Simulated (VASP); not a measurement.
# Sn4SF6 (R3) in VASP: single point with PBEsol

Aim: the single point of Sn4SF6 with PBEsol.

Program: VASP 6.6.1. These are calculated values, not measurements. Logs are shortened: lines on timing, memory, paths and dates and some standing lists are left out, and cuts for length are marked.

## (1) The crystal as given

The structure is trigonal, space group R3 (No. 146). Conventional cell: a = 8.855 Å, b = 8.855 Å, c = 9.890 Å, α = 90.00°, β = 90.00°, γ = 120.00°. Sn (site symmetry 1) has 2 F at 2.14 to 2.24 Å as nearest neighbours. Around Sn (site symmetry 3) lie 3 F at 2.21 Å. Around S (site symmetry 3) lie 3 Sn at 2.68 Å. F (site symmetry 1) is surrounded by 1 Sn at 2.14 Å. F (site symmetry 1) has 2 Sn at 2.21 to 2.24 Å as nearest neighbours.

The cell comes from a database or a generator and needn't be the stable form of this composition.

## (2) Single point, PBEsol

INCAR

```
PREC = Accurate
ENCUT = 520
EDIFF = 1E-6
ISMEAR = 0
SIGMA = 0.01
LREAL = F
LASPH = T
NELM = 60
ALGO = Normal
ISIF = 2
LWAVE = F
LCHARG = T
GGA = PS
LELF = T
LVHAR = T
NBANDS = 63
```

KPOINTS

```
regular mesh
0
Gamma
  3 3 3
```

POSCAR

```
Sn4SF6
1.0
    4.4275870000      2.5562680000      3.2967570000
   -4.4275870000      2.5562680000      3.2967570000
    0.0000000000     -5.1125370000      3.2967570000
Sn S F
4 1 6
Direct
    0.4991140000      0.0076340000      0.0047530000
    0.0047530000      0.4991140000      0.0076340000
    0.0076340000      0.0047530000      0.4991140000
    0.5094210000      0.5094210000      0.5094210000
    0.0797620000      0.0797620000      0.0797620000
    0.6105210000      0.8671000000      0.3024210000
    0.3024210000      0.6105210000      0.8671000000
    0.8671000000      0.3024210000      0.6105210000
    0.3290790000      0.1983030000      0.5835010000
    0.5835010000      0.3290790000      0.1983030000
    0.1983030000      0.5835010000      0.3290790000
```

Potentials or basis: VASP PAW PBE potentials, release 64 (Sn_d, S, F).

Run with:

```bash
cat potpaw_PBE.64/Sn_d/POTCAR potpaw_PBE.64/S/POTCAR potpaw_PBE.64/F/POTCAR > POTCAR
mpirun -np 1 vasp_std > vasp.out
```

OUTCAR:

```text
PREC = Accurate
   ENCUT = 520
   EDIFF = 1E-6
   ISMEAR = 0
   LREAL = F
   LASPH = T
   NELM = 60
   ISIF = 2
   GGA = PS

 ion  position               nearest neighbor table
   1  0.499  0.008  0.005-   6 2.14  10 2.24   5 2.68   7 2.70
   2  0.005  0.499  0.008-   7 2.14  11 2.24   5 2.68   8 2.70
   3  0.008  0.005  0.499-   8 2.14   9 2.24   5 2.68   6 2.70
   4  0.509  0.509  0.509-   9 2.21  11 2.21  10 2.21   6 2.64   7 2.64   8 2.64
   5  0.080  0.080  0.080-   3 2.68   1 2.68   2 2.68
   6  0.611  0.867  0.302-   1 2.14   4 2.64   3 2.70
   7  0.302  0.611  0.867-   2 2.14   4 2.64   1 2.70
   8  0.867  0.302  0.611-   3 2.14   4 2.64   2 2.70
   9  0.329  0.198  0.584-   4 2.21   3 2.24
  10  0.584  0.329  0.198-   4 2.21   1 2.24
  11  0.198  0.584  0.329-   4 2.21   2 2.24

  LATTYP: Found a trigonal (rhomboedric) cell.
 ALAT       =     6.0833084168
 COS(alpha) =    -0.0594598157

  Lattice vectors:

 A1 = (   4.4275870000,   2.5562680000,   3.2967570000)
 A2 = (  -4.4275870000,   2.5562680000,   3.2967570000)
 A3 = (   0.0000000000,  -5.1125370000,   3.2967570000)

Analysis of symmetry for initial positions (statically):
=====================================================================
 Subroutine PRICEL returns:
 Original cell was already a primitive cell.

 Routine SETGRP: Setting up the symmetry group for a
 trigonal (rhombohedral) supercell.

 Subroutine GETGRP returns: Found  3 space group operations
 (whereof  3 operations were pure point group operations)
 out of a pool of 12 trial point group operations.

The static configuration has the point symmetry C_3 .

Analysis of symmetry for dynamics (positions and initial velocities):
=====================================================================
 Subroutine PRICEL returns:
 Original cell was already a primitive cell.

 Routine SETGRP: Setting up the symmetry group for a
 trigonal (rhombohedral) supercell.

 Subroutine GETGRP returns: Found  3 space group operations
 (whereof  3 operations were pure point group operations)
 out of a pool of 12 trial point group operations.

The dynamic configuration has the point symmetry C_3 .

 Subroutine INISYM returns: Found  3 space group operations
 (whereof  3 operations are pure point group operations),
 and found     1 'primitive' translations

----------------------------------------------------------------------------------------

                                     Primitive cell

  volume of cell :     223.8782

  direct lattice vectors                    reciprocal lattice vectors
     4.427587000  2.556268000  3.296757000     0.112928329  0.065199206  0.101109471
    -4.427587000  2.556268000  3.296757000    -0.112928329  0.065199206  0.101109471
     0.000000000 -5.112537000  3.296757000     0.000000000 -0.130398413  0.101109451

  length of vectors
     6.083308265  6.083308265  6.083308417     0.165005663  0.165005663  0.165005658

  position of ions in fractional coordinates (direct lattice)
     0.499114000  0.007634000  0.004753000
     0.004753000  0.499114000  0.007634000
     0.007634000  0.004753000  0.499114000
     0.509421000  0.509421000  0.509421000
     0.079762000  0.079762000  0.079762000
     0.610521000  0.867100000  0.302421000
     0.302421000  0.610521000  0.867100000
     0.867100000  0.302421000  0.610521000
     0.329079000  0.198303000  0.583501000
     0.583501000  0.329079000  0.198303000
     0.198303000  0.583501000  0.329079000

  ion indices of the primitive-cell ions
   primitive index   ion index
                 1           1
                 2           2
                 3           3
                 4           4
                 5           5
                 6           6
                 7           7
                 8           8
                 9           9
                10          10
                11          11

----------------------------------------------------------------------------------------

 KPOINTS: regular mesh

Automatic generation of k-mesh.
 Grid dimensions read from file:
 generate k-points for:    3    3    3

 Generating k-lattice:

  Cartesian coordinates                     Fractional coordinates (reciprocal lattice)
     0.037642776  0.021733069  0.033703157     0.333333333  0.000000000  0.000000000
    -0.037642776  0.021733069  0.033703157     0.000000000  0.333333333  0.000000000
     0.000000000 -0.043466138  0.033703150    -0.000000000 -0.000000000  0.333333333

  Length of vectors
     0.055001888  0.055001888  0.055001886

  Shift w.r.t. Gamma in fractional coordinates (k-lattice)
     0.000000000  0.000000000  0.000000000

 Subroutine IBZKPT returns following result:
 ===========================================

 Found      6 irreducible k-points:

 Following reciprocal coordinates:
            Coordinates               Weight
  0.000000  0.000000  0.000000      1.000000
  0.333333  0.000000  0.000000      6.000000
  0.333333  0.333333  0.000000      6.000000
 -0.333333  0.333333  0.000000      6.000000
  0.333333  0.333333  0.333333      2.000000
 -0.333333  0.333333  0.333333      6.000000
   k-points           NKPTS =      6   k-points in BZ     NKDIM =      6   number of bands    NBANDS=     63
   number of dos      NEDOS =    301   number of ions     NIONS =     11
   total plane-waves  NPLWV = 110592
   dimension x,y,z NGX =    48 NGY =   48 NGZ =   48
   dimension x,y,z NGXF=    96 NGYF=   96 NGZF=   96
   ions per type =               4   1   6
   NGX,Y,Z   is equivalent  to a cutoff of  13.12, 13.12, 13.12 a.u.
   NGXF,Y,Z  is equivalent  to a cutoff of  26.24, 26.24, 26.24 a.u.
 SYSTEM =  unknown system
   PREC   = accura    normal or accurate (medium, high low for compatibility)
   ISTART =      0    job   : 0-new  1-cont  2-samecut
   ICHARG =      2    charge: 1-file 2-atom 10-const
   ISPIN  =      1    spin polarized calculation?
   LNONCOLLINEAR =      F non collinear calculations
   LSORBIT =      F    spin-orbit coupling
   LASPH  =      T    aspherical Exc in radial PAW
   ENCUT  =  520.0 eV  38.22 Ry    6.18 a.u.  11.31 11.31 11.31*2*pi/ulx,y,z
   NELM   =     60;   NELMIN=  2; NELMDL= -5     # of ELM steps
   EDIFF  = 0.1E-05   stopping-criterion for ELM
   LREAL  =      F    real-space projection
   EDIFFG = 0.1E-04   stopping-criterion for IOM
   NSW    =      0    number of steps for IOM
   IBRION =     -1    ionic relax: 0-MD 1-quasi-New 2-CG
   NFREE  =      0    steps in history (QN), initial steepest desc. (CG)
   ISIF   =      2    stress and relaxation
   ISYM   =      2    0-nonsym 1-usesym 2-fastsym
   POTIM  = 0.5000    time-step for ionic-motion
   TEBEG  =    0.0;   TEEND  =   0.0 temperature during run
   PSTRESS=    0.0 pullay stress
   NELECT =     104.0000    total number of electrons
   NUPDOWN=      -1.0000    fix difference up-down
   EMIN   =  10.00;   EMAX   =-10.00  energy-range for DOS
   EFERMI =   0.00;   METHOD = LEGACY
   ISMEAR =     0;   SIGMA  =   0.01  broadening in eV -4-tet -1-fermi 0-gaus
   EFERMI_NEDOS =   21; number of points for ismear=-14 and -15
   IALGO  =     38    algorithm
   IMIX   =      4    mixing-type and parameters
     AMIX     =   0.40;   BMIX     =  1.00
     AMIX_MAG =   1.60;   BMIX_MAG =  1.00
  volume/ion in A,a.u.               =      20.35       137.35
  Fermi-wavevector in a.u.,A,eV,Ry     =   1.267891  2.395967 21.872024  1.607548
  Thomas-Fermi vector in A             =   2.401015
   LORBIT       =      0    0 simple, 1 ext, 2 COOP (PROOUT), +10 PAW based schemes
   GGA     = PS    functional components
   LHFCALC =     F    Hartree Fock is set to
   AEXX    =    0.0000 exact exchange contribution
   IVDW    =     0    specifies the selected vdW correction
   LEPSILON=     F    determine dielectric tensor
   LRPA    =     F    only Hartree local field effects (RPA)
 non-spin polarized calculation
 Gauss-broadening in eV      SIGMA  =   0.01
  energy-cutoff  :      520.00
  volume of cell :      223.88
 maximum number of plane-waves:      6057
 NGX is ok and might be reduce to    48
   NGX = 23   NGY = 23   NGZ = 23

 number of electron     104.0000022 magnetization

 Free energy of the ion-electron system (eV)
  ---------------------------------------------------
  ext. energy  EPLUGINS =         0.00000000
  ---------------------------------------------------
  free energy    TOTEN  =       -53.58526146 eV

  energy without entropy =      -53.58526146  energy(sigma->0) =      -53.58526146

 E-fermi :   2.5417     XC(G=0):  -9.1640

 val. band max:        2.4200009620   @ k =  -0.3333   0.3333   0.3333
 cond. band min:       5.1345977907   @ k =  -0.3333   0.3333   0.3333
 fundamental gap:      2.7145968287
 Fermi energy:         2.5416900922

 k-point     1 :       0.0000    0.0000    0.0000
  band No.  band energies     occupation
      1     -20.1365      2.00000
      2     -20.0836      2.00000
      3     -20.0836      2.00000
      4     -19.7669      2.00000
      5     -19.7668      2.00000
      6     -19.7429      2.00000
[... 55 lines left out ...]
     62       8.7370      0.00000
     63       8.7370      0.00000

 k-point     2 :       0.3333    0.0000    0.0000
  band No.  band energies     occupation
      1     -20.1202      2.00000
      2     -20.0837      2.00000
      3     -20.0783      2.00000
      4     -19.7771      2.00000
      5     -19.7692      2.00000
      6     -19.7577      2.00000
[... 55 lines left out ...]
     62       8.5413      0.00000
     63       8.9426      0.00000

 k-point     3 :       0.3333    0.3333    0.0000
  band No.  band energies     occupation
      1     -20.1090      2.00000
      2     -20.0812      2.00000
      3     -20.0782      2.00000
      4     -19.7788      2.00000
      5     -19.7743      2.00000
      6     -19.7664      2.00000
[... 55 lines left out ...]
     62       8.3721      0.00000
     63       8.8658      0.00000

 k-point     4 :      -0.3333    0.3333    0.0000
  band No.  band energies     occupation
      1     -20.1118      2.00000
      2     -20.0816      2.00000
      3     -20.0785      2.00000
      4     -19.7773      2.00000
      5     -19.7741      2.00000
      6     -19.7637      2.00000
[... 55 lines left out ...]
     62       8.5472      0.00000
     63       8.8296      0.00000

 k-point     5 :       0.3333    0.3333    0.3333
  band No.  band energies     occupation
      1     -20.1056      2.00000
      2     -20.0804      2.00000
      3     -20.0784      2.00000
      4     -19.7772      2.00000
      5     -19.7767      2.00000
      6     -19.7690      2.00000
[... 55 lines left out ...]
     62       8.7750      0.00000
     63       8.8105      0.00000

 k-point     6 :      -0.3333    0.3333    0.3333
  band No.  band energies     occupation
      1     -20.1094      2.00000
      2     -20.0826      2.00000
      3     -20.0787      2.00000
      4     -19.7778      2.00000
      5     -19.7742      2.00000
      6     -19.7619      2.00000
[... 55 lines left out ...]
     62       8.5118      0.00000
     63       9.0911      0.00000

------------------------ aborting loop because EDIFF is reached ----------------------------------------

  FORCE on cell =-STRESS in cart. coord.  units (eV):
  Direction    XX          YY          ZZ          XY          YZ          ZX
  --------------------------------------------------------------------------------------
  -------------------------------------------------------------------------------------
  Total       -3.8467036     -3.8467029     -4.1940589     -0.0000005      0.0000004      0.0000000
  in kB      -27.5288184    -27.5288138    -30.0146562     -0.0000034      0.0000030      0.0000000
  external PRESSURE =     -28.3574295 kB  Pullay stress =       0.0000000 kB

 VOLUME and BASIS-vectors are now :
 -----------------------------------------------------------------------------
  energy-cutoff  :      520.00
  volume of cell :      223.88
      direct lattice vectors                 reciprocal lattice vectors
     4.427587000  2.556268000  3.296757000     0.112928329  0.065199206  0.101109471
    -4.427587000  2.556268000  3.296757000    -0.112928329  0.065199206  0.101109471
     0.000000000 -5.112537000  3.296757000     0.000000000 -0.130398413  0.101109451

 POSITION                                       TOTAL-FORCE (eV/Angst)
 -----------------------------------------------------------------------------------
      2.17607      1.27108      1.68629        -0.058339     -0.236018      0.163962
     -2.18883      1.24899      1.68629         0.233567      0.067486      0.163962
      0.01276     -2.52007      1.68629        -0.175228      0.168532      0.163962
      0.00000     -0.00000      5.03831         0.000000      0.000000     -0.298099
      0.00000     -0.00000      0.78887         0.000000     -0.000000      0.063752
     -1.13603      2.23106      5.86837        -0.080729      0.106870     -0.065161
     -1.36414     -2.09936      5.86837        -0.052187     -0.123348     -0.065161
      2.50017     -0.13170      5.86837         0.132916      0.016479     -0.065161
      0.57902     -1.63504      3.66231        -0.086828      0.039798     -0.020685
      1.12648      1.31897      3.66231         0.008948     -0.095094     -0.020685
     -1.70550      0.31607      3.66231         0.077880      0.055297     -0.020685
 -----------------------------------------------------------------------------------
    total drift:                                0.000007      0.000001      0.000598

  FREE ENERGIE OF THE ION-ELECTRON SYSTEM (eV)
  ---------------------------------------------------
  free  energy   TOTEN  =       -53.5852614582 eV

  energy  without entropy=      -53.5852614582  energy(sigma->0) =      -53.58526146
```

Run time: 93 s. Hardware: 1 thread of Intel Xeon 6975P-C (Granite Rapids), shared host; peak memory 0.34 GiB.

What came out:

```
Free energy            : -53.5853 eV
Pressure               : -2.8 GPa
Largest force          : 0.298 eV/Å
Band gap on the k mesh : 2.71 eV, direct
```

Forces in eV/Å, atoms in the order of the input:
```
Sn  -0.058 -0.236  0.164
Sn   0.234  0.067  0.164
Sn  -0.175  0.169  0.164
Sn   0.000  0.000 -0.298
S    0.000  0.000  0.064
F   -0.081  0.107 -0.065
F   -0.052 -0.123 -0.065
F    0.133  0.016 -0.065
F   -0.087  0.040 -0.021
F    0.009 -0.095 -0.021
F    0.078  0.055 -0.021
```

Stress tensor (GPa, compression positive):
```
-2.75  0.00  0.00
 0.00 -2.75  0.00
 0.00  0.00 -3.00
```

Levels at points of the mesh, in eV from the valence-band top:
| k point | band 49 | band 50 | band 51 | band 52 | band 53 | band 54 | band 55 | band 56 |
| --- | --- | --- | --- | --- | --- | --- | --- | --- |
| (0.00, 0.00, 0.00) | -1.23 | -0.69 | -0.69 | -0.22 | 3.31 | 3.31 | 3.35 | 4.47 |

Caveat: the PAW data sets were made with another functional, which shifts forces and pressure a little; spin-orbit coupling is left out, which moves the levels of the heavy elements; an odd mesh through Γ misses points on the zone boundary, where band edges often lie.
